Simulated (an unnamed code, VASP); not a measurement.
# Al32HO47 (H_O) in two plane-wave programs, part 4 of 4

One calculation is typed for both programs; each brings its own data sets. How far apart do they land? The structure shown is the start of the unnamed-code relaxation below; VASP solves that cell, so the two are compared at the walk's first step.

VASP 6.6.1 and the unnamed code.

So far. Step 6 (VASP: single point, PBEsol, start cell, pair 2): The run ends at a pressure of 7.63 GPa, with forces up to 2.1 eV/Å.

**9. VASP: single point, PBEsol, start cell, pair 3**

Level of this step: PBEsol, spin-polarised from a ferromagnetic start; plane waves and PAW (Al, O, H) (VASP).

The same cell, functional and mesh now go to VASP, with its own data sets.

Contents of INCAR:

```
SYSTEM = Al32HO47
PREC = Accurate
ENCUT = 520
EDIFF = 1E-06
NELM = 200
ISMEAR = 0
SIGMA = 0.01
LREAL = Auto
ALGO = Normal
GGA = PS
NELECT = 377
NBANDS = 248
ISPIN = 2
MAGMOM = -0 -0 -0 -0 -0 -0 -0 -0 -0 -0 -0 -0 -0 -0 -0 -0 -0 -0 -0 -0 -0 -0 -0 -0 -0 -0 -0 -0 -0 -0 -0 -0 0.03 0.03 0.02 0.02 0.02 0.03 0.02 0.01 0.02 0.01 0.01 0.01 0.02 0.01 0.02 0.02 0.01 0.01 0.02 0.03 0.02 0.02 0.02 0.03 0.02 0.01 0.02 0.02 0.02 0.02 0.03 0.02 0.01 0.02 0.03 0.02 0.03 0.02 0.02 0.02 0.03 0.03 0.01 0.02 0.01 0.01 0.01 -0
LORBIT = 11
LWAVE = .FALSE.
LCHARG = .FALSE.
ISIF = 2
ISYM = 0
NUPDOWN = 1
LASPH = .TRUE.
GGA_COMPAT = .FALSE.
NCORE = 2
```

Contents of POSCAR:

```
Al32HO47
1.0
    4.7738674274      2.7561936443      8.6765380597
   -4.7738674274      2.7561936443      8.6765380597
    0.0000000000     -5.5123872885      8.6765380597
Al O H
32 47 1
Direct
    0.3212905686      0.3259607863      0.3200112725
    0.4280224485      0.4238539205      0.4216948324
    0.0786185130      0.0683693805      0.0752672256
    0.1785776680      0.1747931055      0.1708552449
    0.3301910798      0.3205906875      0.8222429473
    0.4227973971      0.4275939275      0.9228299642
    0.0792622755      0.0745723673      0.5722691276
    0.1794736504      0.1751519971      0.6786709206
    0.3291183266      0.8246999564      0.3187585571
    0.4227327060      0.9254921639      0.4321259905
    0.0751190136      0.5752753410      0.0771182727
    0.1817988673      0.6715060147      0.1749999486
    0.3210279405      0.8241619375      0.8212587081
    0.4301919755      0.9205225169      0.9251921957
    0.0708794554      0.5699429582      0.5775041732
    0.1773582471      0.6750270735      0.6806029414
    0.8218347447      0.3194919301      0.3261511271
    0.9208114795      0.4257751100      0.4312698428
    0.5794042575      0.0723375999      0.0693058643
    0.6761669723      0.1790591166      0.1700919514
    0.8279760741      0.3267903926      0.8213922134
    0.9298928336      0.4281895424      0.9200919216
    0.5685919840      0.0787432323      0.5754233226
    0.6697854738      0.1780891635      0.6776310319
    0.8182224355      0.8284520870      0.3252806378
    0.9311959068      0.9273294400      0.4235052123
    0.5800734412      0.5707346816      0.0713150244
    0.6731330592      0.6781549833      0.1722548625
    0.8262452832      0.8197220606      0.8215044580
    0.9296770049      0.9201715043      0.9286783450
    0.5688864403      0.5792107739      0.5730503100
    0.6797209806      0.6795159057      0.6721510796
    0.2194684182      0.0339835857      0.3716195353
    0.4764643291      0.1206218124      0.2805780776
    0.0266065655      0.3752836130      0.2274156532
    0.3773317012      0.2157601847      0.0296846135
    0.1268713450      0.2716610801      0.4752446445
    0.2736385155      0.4777937450      0.1252255664
    0.2167992964      0.0272921486      0.8800737385
    0.4779375395      0.1206498632      0.7767811968
    0.0233782159      0.3806889343      0.7220906483
    0.3803118295      0.2233311401      0.5246456326
    0.1203788250      0.2827266513      0.9698454539
    0.2719804837      0.4723090464      0.6276406013
    0.2280146009      0.5278304256      0.3714960780
    0.4687450093      0.6278531144      0.2742836633
    0.0317429131      0.8754749734      0.2232065906
    0.3706739592      0.7201170523      0.0335669908
    0.1208163937      0.7790470731      0.4701717844
    0.2741987309      0.9717302503      0.1236354602
    0.2199913705      0.5232402608      0.8798841671
    0.4772974874      0.6251945564      0.7770019304
    0.0296245825      0.8798628980      0.7196340543
    0.3732102661      0.7170692075      0.5322143025
    0.1297632103      0.7735255365      0.9695265269
    0.2753051136      0.9698185350      0.6242137402
    0.7220122641      0.0336860694      0.3729429440
    0.9667491699      0.1237159141      0.2815008911
    0.5294790650      0.3791858256      0.2214543958
    0.8801423290      0.2168396612      0.0273088195
    0.7836930473      0.4711581848      0.1240302893
    0.7234039084      0.0233909627      0.8734336006
    0.9689307007      0.1250524277      0.7755538792
    0.5255947000      0.3718862003      0.7283058942
    0.8770380929      0.2257064321      0.5218280756
    0.6210172780      0.2752605042      0.9775525276
    0.7745983509      0.4703695422      0.6312398625
    0.7186839441      0.5341436289      0.3730803528
    0.9743611852      0.6285210409      0.2718389920
    0.5242852993      0.8735823893      0.2216660359
    0.8694017322      0.7229167260      0.0285600423
    0.6291669956      0.7721257205      0.4720111164
    0.7824462664      0.9726277103      0.1250149352
    0.7164910887      0.5271605273      0.8789144206
    0.9773083665      0.6263933012      0.7737134785
    0.5293661956      0.8697011598      0.7216212042
    0.8741584287      0.7271878622      0.5227467372
    0.6283134725      0.7793880490      0.9658323532
    0.7809422491      0.9662961605      0.6247012808
    0.6269765488      0.2828287431      0.4683235099
```

Contents of KPOINTS:

```
Points of the shifted mesh
1
Reciprocal
 0.2500000000  0.2500000000  0.2500000000 1
```

PAW data sets: Al, O and H (PBE family, release 64).

Command:

```bash
$ mpirun -np 8 vasp_std
```

Numbers of over 12 decimals in the logs are rounded to 6 here.

The program printed:

```text
[... set-up lines as in an earlier step ...]
 entering main loop
       N       E                     dE             d eps       ncg     rms          rms(c)
DAV:   1     0.194310854132E+04    0.19431E+04   -0.19823E+05   992   0.145E+03
DAV:   2    -0.548001904785E+03   -0.24911E+04   -0.24295E+04  1176   0.315E+02
DAV:   3    -0.687846055368E+03   -0.13984E+03   -0.13879E+03  1200   0.779E+01
DAV:   4    -0.689427612636E+03   -0.15816E+01   -0.15774E+01  1184   0.903E+00
DAV:   5    -0.689452646585E+03   -0.25034E-01   -0.25013E-01  1176   0.108E+00BRMIX: very serious problems
 the old and the new charge density differ
 old charge density:   379.00000 new  377.00000
    0.459E+01
DAV:   6    -0.634415450184E+03    0.55037E+02   -0.23718E+02  1128   0.293E+01    0.174E+01
DAV:   7    -0.634276227015E+03    0.13922E+00   -0.74367E+00  1144   0.561E+00    0.995E+00
DAV:   8    -0.633935311720E+03    0.34092E+00   -0.20561E+00  1320   0.418E+00    0.607E+00
DAV:   9    -0.634020048311E+03   -0.84737E-01   -0.10062E+00  1264   0.238E+00    0.466E+00
[...]
DAV:  19    -0.633959476157E+03   -0.14894E-06   -0.55278E-05  1168   0.175E-02    0.154E-02
DAV:  20    -0.633959476155E+03    0.13060E-08   -0.12147E-05  1184   0.843E-03    0.747E-03
DAV:  21    -0.633959476159E+03   -0.33688E-08   -0.32121E-06   656   0.398E-03
   1 F= -.63395948E+03 E0= -.63395893E+03  d E =-.108426E-02  mag=     1.0000
```

OUTCAR, selected parts (step 9):

```text
  FREE ENERGIE OF THE ION-ELECTRON SYSTEM (eV)
  ---------------------------------------------------
  free  energy   TOTEN  =      -633.9594761587 eV

  energy  without entropy=     -633.9583919005  energy(sigma->0) =     -633.95893403

 magnetization (x)
# of ion       s       p       d       tot
------------------------------------------
    1       -0.000   0.000   0.000  -0.000
    2       -0.000  -0.000   0.000  -0.000
    3       -0.000  -0.000   0.000  -0.001
    4       -0.000  -0.000   0.000  -0.001
    5       -0.000   0.000   0.000  -0.000
    6       -0.000   0.000   0.000  -0.000
    7       -0.000  -0.000   0.000  -0.001
    8       -0.000   0.000   0.000  -0.000
    9       -0.000   0.000   0.000  -0.000
   10       -0.000  -0.000   0.000  -0.000
   11       -0.000  -0.000   0.000  -0.001
   12       -0.000  -0.000   0.000  -0.001
   13       -0.000   0.000   0.000  -0.000
[...]
--------------------------------------------------
tot          0.000   0.865   0.000   0.865
```

The run ends at a pressure of -4.69 GPa, with forces up to 3.6 eV/Å.

**10. Comparison**

What differs besides the data sets and the points named for the pairs above, as far as they apply: VASP starts from the moments at which the unnamed code ended. Total energies have different zeros and are not compared.

Forces on 10 of the 80 atoms, those with the largest forces and the largest differences (eV/Å; atoms numbered as in POSCAR):

| atom | unnamed code x, y, z | VASP x, y, z |
| --- | --- | --- |
| Al2 | -2.907, 0.249, -0.513 | -2.904, 0.240, -0.501 |
| Al15 | -0.562, 1.833, 0.590 | -0.567, 1.852, 0.589 |
| Al17 | 0.804, 2.467, 1.847 | 0.794, 2.461, 1.848 |
| Al23 | 2.783, -1.163, -1.887 | 2.800, -1.169, -1.885 |
| Al24 | 2.497, -0.949, 2.271 | 2.507, -0.938, 2.277 |
| Al26 | 0.026, -0.594, -0.844 | 0.018, -0.606, -0.869 |
| Al31 | 0.828, -0.053, 0.615 | 0.848, -0.068, 0.624 |
| O49 | 1.001, 0.330, 0.965 | 1.025, 0.332, 0.981 |
| O65 | -0.934, -1.334, -1.200 | -0.935, -1.346, -1.203 |
| O79 | -1.911, 0.781, 0.085 | -1.920, 0.788, 0.082 |

The forces differ by 8.4 meV/Å r.m.s., which is 1.1 % of the r.m.s. force of 0.755 eV/Å (both taken over all components). Moments aren't recorded for both runs of this pair, so they may hold unlike magnetic states. The cell carries a charge of +2 e against a uniform background, so its pressure also hangs on how the neutralising background is counted, and in a defect's cell a gap may be the spacing between its levels.

**11. What came out**

| Property | Result |
| --- | --- |
| r.m.s. force difference (single point, PBEsol, start cell, pair 1) | 1.1 % of the r.m.s. force |
| r.m.s. force difference (single point, PBEsol, start cell, pair 2) | 1.4 % of the r.m.s. force |
| r.m.s. force difference (single point, PBEsol, start cell, pair 3) | 1.1 % of the r.m.s. force |

In words: The r.m.s. force difference is 1.4 % of the r.m.s. force (single point, PBEsol, start cell, pair 2), within the 3 % picked in this series as the mark of a large difference. 5 further pairs of this series are not shown here. Such differences can come from data sets, numerical settings and the points named under the comparisons, not from the functional's error against experiment.

[Lines on the potential files, build, host, timing and source positions are cut from VASP's logs without a mark.]

[Logs are printed without paths, hosts, clocks, repeated set-up lines and the standing remarks that a program may print on its own settings, such as how far it seeks lower states.]

[Hosts, paths, dates, database ids (printed as entryN), source tags and the programs' standing remarks are cut or masked in the printed files.]

[VASP runs that did not converge can be left out without a line of their own.]
